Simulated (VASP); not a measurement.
# Bi2Se3 (Paraguanajuatite): structure and properties in VASP, part 3 of 3

Aim: relax Bi2Se3 (Paraguanajuatite) with r2SCAN, compute its properties on that cell and hold them against experiment. The start is a cell from a database of measured crystal structures.

VASP 6.6.1; r2SCAN; plane waves and PAW (Bi_d, Se).

So far, gap on the k-mesh (eV): step 2 (relaxing cell and atoms (r2SCAN)) 0.763; step 3 (second relaxation) 0.765; step 4 (single point with fields (r2SCAN)) 0.765. The relaxed cell has a = 4.163, c = 29.948 Å (conventional setting).

## (5) Bands along the symmetry lines (r2SCAN)

Levels along the symmetry lines show where the bands peak and cross; KPOINTS_OPT computes them in the converged potential.

Input file INCAR:

```
SYSTEM = Bi2Se3
PREC = Accurate
ENCUT = 400
EDIFF = 1E-06
NELM = 100
ISMEAR = 0
SIGMA = 0.05
LREAL = .FALSE.
ALGO = Normal
METAGGA = R2SCAN
LASPH = .TRUE.
NBANDS = 39
LORBIT = 11
LWAVE = .FALSE.
LCHARG = .FALSE.
KPAR = 4
```

Input file POSCAR:

```
Bi2Se3
1.0
    2.0815535032      1.2017854754      9.9825010735
   -2.0815535032      1.2017854754      9.9825010735
    0.0000000000     -2.4035709509      9.9825010735
Bi Se
2 3
Direct
    0.3981265378      0.3981265378      0.3981265378
    0.6018734622      0.6018734622      0.6018734622
    0.0000000000      0.0000000000      0.0000000000
    0.2167314190      0.2167314190      0.2167314190
    0.7832685810      0.7832685810      0.7832685810
```

Input file KPOINTS:

```
Automatic mesh
0
Gamma
6 6 6
0 0 0
```

Input file KPOINTS_OPT:

```
Line mode
16
Line-mode
Reciprocal
  0.00000000   0.00000000   0.00000000 GAMMA
  0.50000000   0.00000000   0.00000000 L

  0.50000000   0.00000000   0.00000000 L
  0.50000000   0.17632904  -0.17632904 B1

  0.82367096   0.50000000   0.17632904 B
  0.50000000   0.50000000   0.50000000 Z

  0.50000000   0.50000000   0.50000000 Z
  0.00000000   0.00000000   0.00000000 GAMMA

  0.00000000   0.00000000   0.00000000 GAMMA
  0.33816452   0.00000000  -0.33816452 X

  0.66183548   0.33816452   0.00000000 Q
  0.50000000   0.50000000   0.00000000 F

  0.50000000   0.50000000   0.00000000 F
  0.66183548   0.66183548   0.17632904 P1

  0.66183548   0.66183548   0.17632904 P1
  0.50000000   0.50000000   0.50000000 Z

  0.50000000   0.00000000   0.00000000 L
  0.82367096   0.33816452   0.33816452 P
```

The projector-augmented-wave data sets are Bi_d and Se (PBE family, release 64).

Launch:

```sh
$ mpirun -np 4 vasp_std
```

The program printed:

```text
[... set-up lines as in an earlier step ...]
 entering main loop
       N       E                     dE             d eps       ncg     rms          rms(c)
DAV:   1     0.279500197762E+03    0.27950E+03   -0.19634E+04  2496   0.107E+03
DAV:   2    -0.123636629401E+03   -0.40314E+03   -0.38004E+03  2575   0.314E+02
DAV:   3    -0.171178173680E+03   -0.47542E+02   -0.46071E+02  3073   0.123E+02
DAV:   4    -0.173066163050E+03   -0.18880E+01   -0.18801E+01  3058   0.271E+01
DAV:   5    -0.173130963197E+03   -0.64800E-01   -0.64793E-01  3487   0.460E+00    0.536E+00
DAV:   6    -0.161985690470E+03    0.11145E+02   -0.32280E+00  3269   0.177E+01    0.404E+00
DAV:   7    -0.162029209062E+03   -0.43519E-01   -0.45188E-01  2956   0.299E+00    0.199E+00
DAV:   8    -0.162060866507E+03   -0.31657E-01   -0.76487E-02  3057   0.176E+00    0.664E-01
DAV:   9    -0.162066298744E+03   -0.54322E-02   -0.59121E-03  3341   0.518E-01    0.203E-01
DAV:  10    -0.162066426486E+03   -0.12774E-03   -0.13953E-03  2913   0.237E-01    0.848E-02
DAV:  11    -0.162066743517E+03   -0.31703E-03   -0.37947E-04  2916   0.953E-02    0.519E-02
DAV:  12    -0.162066783249E+03   -0.39732E-04   -0.69238E-05  3494   0.408E-02    0.179E-02
DAV:  13    -0.162066785889E+03   -0.26397E-05   -0.13695E-05  3140   0.296E-02    0.394E-03
DAV:  14    -0.162066786109E+03   -0.22050E-06   -0.61766E-07  1893   0.564E-03
   1 F= -.16206679E+03 E0= -.16206679E+03  d E =-.506014E-19
 Start KPOINTS_OPT (optional k-point list driver)
k-point batch [1-32\144]
       N       E                     dE             ncg
DAV:   1     0.614064776504E+03   -0.29542E+05     2503
DAV:   2    -0.125600554812E+05   -0.13174E+05     2598
DAV:   3    -0.141782536966E+05   -0.16182E+04     3077
DAV:   4    -0.142428119486E+05   -0.64558E+02     2955
DAV:   5    -0.142454010611E+05   -0.25891E+01     3483
DAV:   6    -0.142454548440E+05   -0.53783E-01     3285
DAV:   7    -0.142454560853E+05   -0.12413E-02     3535
DAV:   8    -0.142454561088E+05   -0.23503E-04     3261
DAV:   9    -0.142454561092E+05   -0.38400E-06     1863
[...]
k-point batch [129-144\144]
       N       E                     dE             ncg
DAV:   1     0.100775308963E+05   -0.19600E+05     1248
DAV:   2     0.356415399611E+04   -0.65134E+04     1336
DAV:   3     0.280800699936E+04   -0.75615E+03     1511
DAV:   4     0.278019333174E+04   -0.27814E+02     1496
DAV:   5     0.277898864766E+04   -0.12047E+01     1825
DAV:   6     0.277896561393E+04   -0.23034E-01     1643
DAV:   7     0.277896501377E+04   -0.60015E-03     1833
DAV:   8     0.277896500296E+04   -0.10812E-04     1574
DAV:   9     0.277896500275E+04   -0.21280E-06      953
```

It took 26 min on 4 MPI ranks of Intel Xeon 6975P-C (Granite Rapids), shared host; peak memory 3.6 GiB.

OUTCAR, selected parts (step 5):

```text
   k-points           NKPTS =     32   k-points in BZ     NKDIM =     32   number of bands    NBANDS=     39

   NELECT =      48.0000    total number of electrons

 E-fermi :   4.2443

 k-point     2 :       0.1667   -0.0000    0.0000
  band No.  band energies     occupation
    ...
     20       2.1398      2.00000
     21       2.8061      2.00000
     22       2.8554      2.00000
     23       3.1354      2.00000
     24       3.4374      2.00000
     25       5.6534      0.00000
     26       6.2029      0.00000
     27       6.3769      0.00000
     28       6.6309      0.00000
     29       7.2386      0.00000
    ...

  Total       -0.0173584     -0.0173584      0.0211836      0.0000000     -0.0000000      0.0000000
  in kB       -0.1856164     -0.1856164      0.2265195      0.0000000     -0.0000000      0.0000000
  external PRESSURE =      -0.0482378 kB  Pullay stress =       0.0000000 kB

 POSITION                                       TOTAL-FORCE (eV/Angst)
 -----------------------------------------------------------------------------------
      0.00000     -0.00000     11.92290         0.000000      0.000000     -0.002958
      0.00000     -0.00000     18.02461         0.000000     -0.000000      0.002958
      0.00000      0.00000      0.00000        -0.000000     -0.000000     -0.000000
      0.00000     -0.00000      6.49056         0.000000     -0.000000      0.008457
      0.00000     -0.00000     23.45694         0.000000      0.000000     -0.008457
 -----------------------------------------------------------------------------------
    total drift:                               -0.000000     -0.000000      0.000000

  FREE ENERGIE OF THE ION-ELECTRON SYSTEM (eV)
  ---------------------------------------------------
  free  energy   TOTEN  =      -162.0667861091 eV

  energy  without entropy=     -162.0667861091  energy(sigma->0) =     -162.06678611

[... 11 parts as in an earlier step ...]

[... 5 further parts left out ...]
```

Spin-orbit coupling is off here; with elements this heavy it splits and shifts levels by tenths of an eV or more.

Numbers from this step:

```yaml
bands: 39
fermi_energy: 4.244 eV
pressure: -0.004824 GPa
least_gap_on_mesh_and_path: 0.7655 eV
least_direct_gap_on_mesh_and_path: 0.7655 eV
```

The electronic bands at the labelled points (eV, zero at the valence-band top; v1 is the highest filled band, c1 the lowest empty one):

```tsv
point	v4	v3	v2	v1	c1	c2	c3	c4
Γ	-1.60	-1.07	-1.07	0.00	0.77	1.90	1.90	2.58
0.47 of the way	-1.32	-1.11	-1.08	-0.37	1.67	2.41	2.59	3.17
L	-2.54	-1.71	-1.14	-0.53	1.41	2.53	3.39	3.48
0.53 of the way	-2.35	-1.77	-1.27	-0.88	2.67	2.86	3.46	3.80
B1	-2.53	-1.65	-0.85	-0.58	2.21	2.82	3.20	4.33
jump to B	-2.53	-1.65	-0.85	-0.58	2.21	2.82	3.20	4.33
0.47 of the way	-1.68	-1.46	-0.83	-0.67	2.30	2.63	2.95	3.08
Z	-1.17	-1.15	-1.15	-0.29	0.94	2.05	2.05	2.54
0.47 of the way	-1.37	-1.11	-1.11	-0.16	0.87	1.98	1.98	2.56
Γ	-1.60	-1.07	-1.07	0.00	0.77	1.90	1.90	2.58
0.47 of the way	-2.17	-0.99	-0.47	-0.41	1.77	2.17	2.65	3.42
X	-2.71	-1.63	-0.89	-0.59	2.23	3.00	3.05	4.45
jump to Q	-2.71	-1.63	-0.89	-0.59	2.23	3.00	3.05	4.45
0.53 of the way	-2.67	-1.22	-0.77	-0.46	1.98	2.13	2.73	4.23
F	-1.78	-1.50	-1.34	-0.93	1.80	2.47	2.92	3.48
0.47 of the way	-1.89	-1.40	-1.33	-0.94	1.78	2.49	2.88	3.48
P1	-2.09	-1.29	-1.29	-0.93	1.72	2.58	2.79	3.49
0.47 of the way	-1.87	-1.28	-1.07	-0.27	1.55	2.49	2.90	3.34
Z	-1.17	-1.15	-1.15	-0.29	0.94	2.05	2.05	2.54
jump to L	-2.54	-1.71	-1.14	-0.53	1.41	2.53	3.39	3.48
0.47 of the way	-2.43	-1.54	-1.18	-0.66	1.52	2.60	3.05	3.52
P	-2.09	-1.29	-1.29	-0.93	1.72	2.58	2.79	3.49
```

Of the projections kept (Bi, Se), the largest for each band there; the rest of the weight can lie on other orbitals:

```tsv
point	v4	v3	v2	v1	c1	c2	c3	c4
Γ	Se 0.78	Se 0.94	Se 0.94	Se 0.82	Bi 0.73	Bi 0.77	Bi 0.77	Bi 0.63
L	Se 0.70	Se 0.89	Se 0.94	Se 0.80	Bi 0.63	Bi 0.64	Se 0.53	Se 0.55
B1	Se 0.64	Se 0.91	Se 0.86	Se 0.82	Bi 0.54	Bi 0.59	Bi 0.51	Bi 0.51
B	Se 0.64	Se 0.91	Se 0.86	Se 0.82	Bi 0.54	Bi 0.59	Bi 0.51	Bi 0.51
Z	Se 0.69	Se 0.95	Se 0.95	Se 0.76	Bi 0.61	Bi 0.73	Bi 0.73	Bi 0.65
Γ	Se 0.78	Se 0.94	Se 0.94	Se 0.82	Bi 0.73	Bi 0.77	Bi 0.77	Bi 0.63
```

The path finds the gap of the mesh within 0.02 eV, so the mesh comes close to both band edges.

## (6) Density of states (r2SCAN)

A density of states needs more k-points than a total energy; ISMEAR = -5 takes tetrahedra, and LORBIT projects the states on the PAW spheres. The mesh is finer than in the run before.

Changes to INCAR since step 5:

```diff
@@ -5,3 +5,3 @@
 NELM = 100
-ISMEAR = 0
+ISMEAR = -5
 SIGMA = 0.05
@@ -16 +16,2 @@
 KPAR = 4
+NEDOS = 2001
```

POSCAR is that of step 5.

Input file KPOINTS:

```
Automatic mesh
0
Gamma
9 9 9
0 0 0
```

Launch:

```sh
$ mpirun -np 4 vasp_std
```

The program printed:

```text
[... set-up lines as in an earlier step ...]
 entering main loop
       N       E                     dE             d eps       ncg     rms          rms(c)
DAV:   1     0.284390474836E+03    0.28439E+03   -0.19584E+04  6630   0.107E+03
DAV:   2    -0.121967288060E+03   -0.40636E+03   -0.38255E+03  6810   0.317E+02
DAV:   3    -0.171051536905E+03   -0.49084E+02   -0.47460E+02  8221   0.124E+02
DAV:   4    -0.173059269660E+03   -0.20077E+01   -0.19984E+01  8038   0.277E+01
DAV:   5    -0.173132261499E+03   -0.72992E-01   -0.72982E-01  9226   0.484E+00    0.536E+00
DAV:   6    -0.161986304763E+03    0.11146E+02   -0.32331E+00  8593   0.177E+01    0.404E+00
DAV:   7    -0.162030057598E+03   -0.43753E-01   -0.45259E-01  7765   0.299E+00    0.199E+00
DAV:   8    -0.162061651972E+03   -0.31594E-01   -0.77012E-02  8257   0.177E+00    0.666E-01
DAV:   9    -0.162067057936E+03   -0.54060E-02   -0.57891E-03  8703   0.515E-01    0.204E-01
DAV:  10    -0.162067200726E+03   -0.14279E-03   -0.13956E-03  7705   0.236E-01    0.856E-02
DAV:  11    -0.162067523347E+03   -0.32262E-03   -0.38411E-04  7687   0.964E-02    0.526E-02
DAV:  12    -0.162067563534E+03   -0.40187E-04   -0.70727E-05  8955   0.423E-02    0.180E-02
DAV:  13    -0.162067566124E+03   -0.25899E-05   -0.14081E-05  8336   0.302E-02    0.438E-03
DAV:  14    -0.162067566385E+03   -0.26055E-06   -0.61466E-07  4954   0.562E-03
   1 F= -.16206757E+03 E0= -.16206757E+03  d E =0.000000E+00
```

The job ended after 21 min (4 MPI ranks; peak memory 3.5 GiB; 85 min of CPU time).

OUTCAR, selected parts (step 6):

```text
   k-points           NKPTS =     85   k-points in BZ     NKDIM =     85   number of bands    NBANDS=     39

   NELECT =      48.0000    total number of electrons

 E-fermi :   3.9663

 k-point     1 :       0.0000    0.0000    0.0000
  band No.  band energies     occupation
    ...
     20       2.3457      2.00000
     21       2.3457      2.00000
     22       2.8778      2.00000
     23       2.8778      2.00000
     24       3.9493      2.00000
     25       4.7111      0.00000
     26       5.8424      0.00000
     27       5.8424      0.00000
     28       6.5239      0.00000
     29       7.0305      0.00000
    ...

  Total        0.0140991      0.0140991      0.0210308      0.0000000     -0.0000000      0.0000000
  in kB        0.1507637      0.1507637      0.2248850      0.0000000     -0.0000000      0.0000000
  external PRESSURE =       0.1754708 kB  Pullay stress =       0.0000000 kB

 POSITION                                       TOTAL-FORCE (eV/Angst)
 -----------------------------------------------------------------------------------
      0.00000     -0.00000     11.92290        -0.000000     -0.000000      0.020085
      0.00000     -0.00000     18.02461        -0.000000      0.000000     -0.020085
      0.00000      0.00000      0.00000         0.000000     -0.000000     -0.000000
      0.00000     -0.00000      6.49056        -0.000000     -0.000000      0.023688
      0.00000     -0.00000     23.45694        -0.000000      0.000000     -0.023688
 -----------------------------------------------------------------------------------
    total drift:                               -0.000000     -0.000000      0.000000

  FREE ENERGIE OF THE ION-ELECTRON SYSTEM (eV)
  ---------------------------------------------------
  free  energy   TOTEN  =      -162.0675663846 eV

  energy  without entropy=     -162.0675663846  energy(sigma->0) =     -162.06756638

[... 6 parts as in an earlier step ...]

[... 10 further parts left out ...]
```

Numbers from this step:

```yaml
irreducible_k_points: 85
free_energy_toten: -162.0676 eV
fermi_energy: 3.966 eV
pressure: 0.01755 GPa
gap_on_the_k_mesh: 0.7618 eV
least_direct_gap_on_the_k_mesh: 0.7618 eV
```

The density of states has structure finer than the step of the table below, so its rows give means over 0.5 eV, whole bins alone (the curve runs from -12.0 to 6.17 eV). Peaks (eV: height): total -3.29: 5.73, -1.09: 6.87, -0.61: 6.66, 2.54: 6.32; Se p -1.64: 2.07, -1.40: 2.40, -1.09: 3.53, -0.61: 3.17; Bi p -4.24: 0.639, -3.29: 0.942, 2.54: 2.09, 4.19: 1.69; Bi s -10.78: 2.20, -10.31: 2.09, -0.61: 0.581; Se s -10.31: 0.626, -9.84: 0.606, -3.29: 0.0872, 1.91: 0.191.

States under -12.0 eV and over 6.2 eV are left out. The density of states by energy, zero at the valence-band top; means over each step; values in states/eV/cell:

```tsv
energy (eV)	total	Se p	Bi p	Bi s	Se s	Se d
-11.5	0	0	0	0	0	0
-11.0	1.01	0.0304	0.00273	0.642	0.0779	0.00274
-10.5	3.00	0.0787	0.0105	1.76	0.424	0.00799
-10.0	2.42	0.0602	0.0121	1.25	0.546	0.00438
-9.5	0.833	0.0195	0.00461	0.413	0.228	0.00111
-9.0	0.546	0.0111	0.00192	0.267	0.170	3.7e-4
-8.5	0.199	0.00350	2.9e-4	0.0956	0.0680	0
-8.0	0	0	0	0	0	0
-7.5	0	0	0	0	0	0
-7.0	0	0	0	0	0	0
-6.5	0	0	0	0	0	0
-6.0	0	0	0	0	0	0
-5.5	0	0	0	0	0	0
-5.0	1.29	0.331	0.222	7.7e-4	0.0138	0.00223
-4.5	1.73	0.466	0.297	0.00366	0.0128	0.00404
-4.0	2.67	0.774	0.448	0.0132	0.0194	0.00788
-3.5	4.39	1.34	0.714	0.0273	0.0583	0.0143
-3.0	4.67	1.54	0.733	0.0309	0.0536	0.0168
-2.5	4.56	1.63	0.690	0.0300	0.0492	0.0181
-2.0	3.66	1.42	0.469	0.0347	0.0446	0.0135
-1.5	4.13	1.95	0.176	0.0523	0.0249	0.00782
-1.0	4.61	2.28	0.0981	0.176	0.0181	0.00724
-0.5	4.05	1.93	0.0797	0.353	0.0138	0.00665
0.0	0.238	0.115	0.00848	0.0189	0.00210	4.1e-4
0.5	9.1e-5	7.2e-6	2.9e-5	0	9.6e-6	0
1.0	0.0984	0.00794	0.0327	0.00104	0.00807	0.00141
1.5	0.980	0.119	0.314	0.00694	0.0620	0.0164
2.0	3.46	0.553	1.09	0.0177	0.154	0.0645
2.5	4.61	0.856	1.51	0.0290	0.102	0.105
3.0	3.69	0.790	1.22	0.0434	0.0444	0.0868
3.5	2.91	0.662	0.987	0.0105	0.0413	0.0580
4.0	3.65	0.968	1.21	0.00604	0.0400	0.0718
4.5	2.50	0.722	0.756	0.00287	0.0220	0.0545
5.0	2.73	0.585	0.569	0.00240	0.0139	0.103
5.5	1.64	0.200	0.174	7.1e-4	0.00443	0.0918
```

The gap on this mesh is 0.76 eV. In the top eV of the valence band the largest shares in the PAW spheres are Se p 48 % and Bi s 8 %; in the lowest eV of the conduction band, Bi p 32 %, Se p 12 % and Se s 6 %. The rest lies in smaller channels or between the spheres.

## (7) Zone-centre phonons (r2SCAN)

Zone-centre modes test whether the atoms sit at a minimum within this cell. IBRION = 6 takes the force constants from differences of forces between displaced cells, so the forces must be tight.

Input file INCAR:

```
SYSTEM = Bi2Se3
PREC = Accurate
ENCUT = 400
EDIFF = 1E-08
NELM = 100
ISMEAR = 0
SIGMA = 0.05
LREAL = .FALSE.
ALGO = Normal
METAGGA = R2SCAN
LASPH = .TRUE.
NBANDS = 30
LORBIT = 11
LWAVE = .FALSE.
LCHARG = .FALSE.
KPAR = 4
IBRION = 6
NFREE = 2
POTIM = 0.015
ISIF = 2
NSW = 1
```

POSCAR is that of step 6.

Input file KPOINTS:

```
Automatic mesh
0
Gamma
6 6 6
0 0 0
```

Launch:

```sh
$ mpirun -np 4 vasp_std
```

The program printed:

```text
[... set-up lines as in an earlier step ...]
 entering main loop
       N       E                     dE             d eps       ncg     rms          rms(c)
DAV:   1     0.279284444167E+03    0.27928E+03   -0.20583E+04  1920   0.138E+03
DAV:   2    -0.123886268270E+03   -0.40317E+03   -0.38937E+03  2054   0.381E+02
DAV:   3    -0.171048581362E+03   -0.47162E+02   -0.44900E+02  2482   0.147E+02
DAV:   4    -0.173065056362E+03   -0.20165E+01   -0.19931E+01  2288   0.322E+01
[...]
DAV:  17    -0.162066785850E+03   -0.19344E-07   -0.41758E-09  1158   0.741E-04    0.696E-05
DAV:  18    -0.162066785862E+03   -0.12006E-07   -0.10131E-09  1182   0.260E-04    0.269E-05
DAV:  19    -0.162066785864E+03   -0.21673E-08   -0.27242E-10  1134   0.156E-04
   1 F= -.16206679E+03 E0= -.16206679E+03  d E =-.155758E-10
[... from here on, the cycles between the ionic steps are left out ...]
   2 F= -.16206651E+03 E0= -.16206651E+03  d E =-.127443E-10
   3 F= -.16206651E+03 E0= -.16206651E+03  d E =-.128104E-10
   4 F= -.16206572E+03 E0= -.16206572E+03  d E =-.500899E-11
   5 F= -.16206579E+03 E0= -.16206579E+03  d E =-.200635E-18
   6 F= -.16206646E+03 E0= -.16206646E+03  d E =-.168014E-10
 Finite differences progress:
  Degree of freedom:   3/  6
  Displacement:        1/  2
  Total:               5/ 12
[...]
N       E                     dE             d eps       ncg     rms          rms(c)
DAV:   1    -0.162064037759E+03    0.24183E-02   -0.48726E-01  4080   0.211E+00    0.139E-01
DAV:   2    -0.162066428570E+03   -0.23908E-02   -0.12703E-02  4644   0.470E-01    0.502E-02
DAV:   3    -0.162066434646E+03   -0.60760E-05   -0.36842E-04  5376   0.927E-02    0.319E-02
 hard stop encountered!  aborting job ...
 -----------------------------------------------------------------------------
|                                                                             |
|           W    W    AA    RRRRR   N    N  II  N    N   GGGG   !!!           |
|           W    W   A  A   R    R  NN   N  II  NN   N  G    G  !!!           |
|           W    W  A    A  R    R  N N  N  II  N N  N  G       !!!           |
|           W WW W  AAAAAA  RRRRR   N  N N  II  N  N N  G  GGG   !            |
|           WW  WW  A    A  R   R   N   NN  II  N   NN  G    G                |
|           W    W  A    A  R    R  N    N  II  N    N   GGGG   !!!           |
|                                                                             |
|     The electronic self-consistency was not achieved in the given           |
|     number of steps (NELM). The forces and other quantities evaluated       |
|     might not be reliable so examine the results carefully. If you find     |
|     spurious results, we suggest increasing NELM, if you were close to      |
|     convergence or switching to a different ALGO or adjusting the           |
|     density mixing parameters otherwise.                                    |
|                                                                             |
 -----------------------------------------------------------------------------

 soft stop encountered!  aborting job ...
```

The job ended after 63 min (4 MPI ranks).

The run was stopped at its time limit, by a STOPCAR file.

More ranks or a longer limit would be the way on.

## (8) Outcome

```
relaxed volume                                             : 29.97 Å³/atom
relaxed conventional cell a, b, c                          : 4.163, 4.163, 29.948 Å; angles 90.0, 90.0, 120.0°
space group after relaxing, within 0.02 Å                  : R-3m (No. 166)
band gap                                                   : 0.765 eV, direct
gap among the points of the DOS mesh alone, an upper bound : 0.762 eV
```

In words: With r2SCAN, Bi2Se3 (Paraguanajuatite) relaxes to 29.97 Å³/atom in space group R-3m (held by the symmetry of the run) and has a direct gap of 0.765 eV. Against the listed cell the volume lies +5.6 % (a +0.5 %, c +4.6 %). Not obtained: zone-centre phonons (r2SCAN), because the run hit its time limit. Bands along the symmetry lines (r2SCAN): On this path the gap is direct, 0.77 eV, with the valence top at Γ and the conduction bottom at Γ. Experiment finds a gap of 0.35 eV (arxiv:1602.05854); the computed 0.77 eV is not graded against it, since it lacks spin-orbit coupling or the sample's magnetic order. Spin-orbit coupling is left out, and with elements this heavy it would split and shift bands near the edges, and it can change the kind of a small gap. The bonds form layers, and without a dispersion term the spacing between them, and what depends on it, is unreliable. No search among competing phases was made, and a listed structure need not be the one stable at ambient conditions. All values are for a static lattice at zero temperature.

Computed beside measured:

| quantity | measured | r2SCAN |
| --- | --- | --- |
| lattice constant a (Å) | 4.1375 | 4.163 (+0.6 %) |
| lattice constant c (Å) | 28.6307 | 29.948 (+4.6 %) |

Measured values from arxiv:2002.03609 (2020).

Verdict: The lattice constant a is off by +0.6 %: good agreement. The lattice constant c is off by +4.6 %: a clear miss. The grades are ours: good and fair within 0.7 and 1.5 % for the lattice constant a and 0.8 and 2 % for the lattice constant c. Zero-point motion and thermal expansion (measured at up to 300 K) are not in the computed lattice constants. As a rule both would widen the computed cell, so the excess over experiment is if anything larger than shown.

[Lines on the potential files, build, host, timing and source positions are cut from VASP's logs without a mark.]

[Logs are printed without paths, hosts, clocks, repeated set-up lines and the standing remarks that a program may print on its own settings, such as how far it seeks lower states.]

[Hosts, paths, dates, database ids (printed as entryN), source tags and the programs' standing remarks are cut or masked in the printed files.]

[A measured line is paired with the nearest computed mode of its activity, which favours agreement.]

[In band tables of VASP the shares of atoms and orbitals are scaled to a sum of 1 inside the atoms' spheres.]
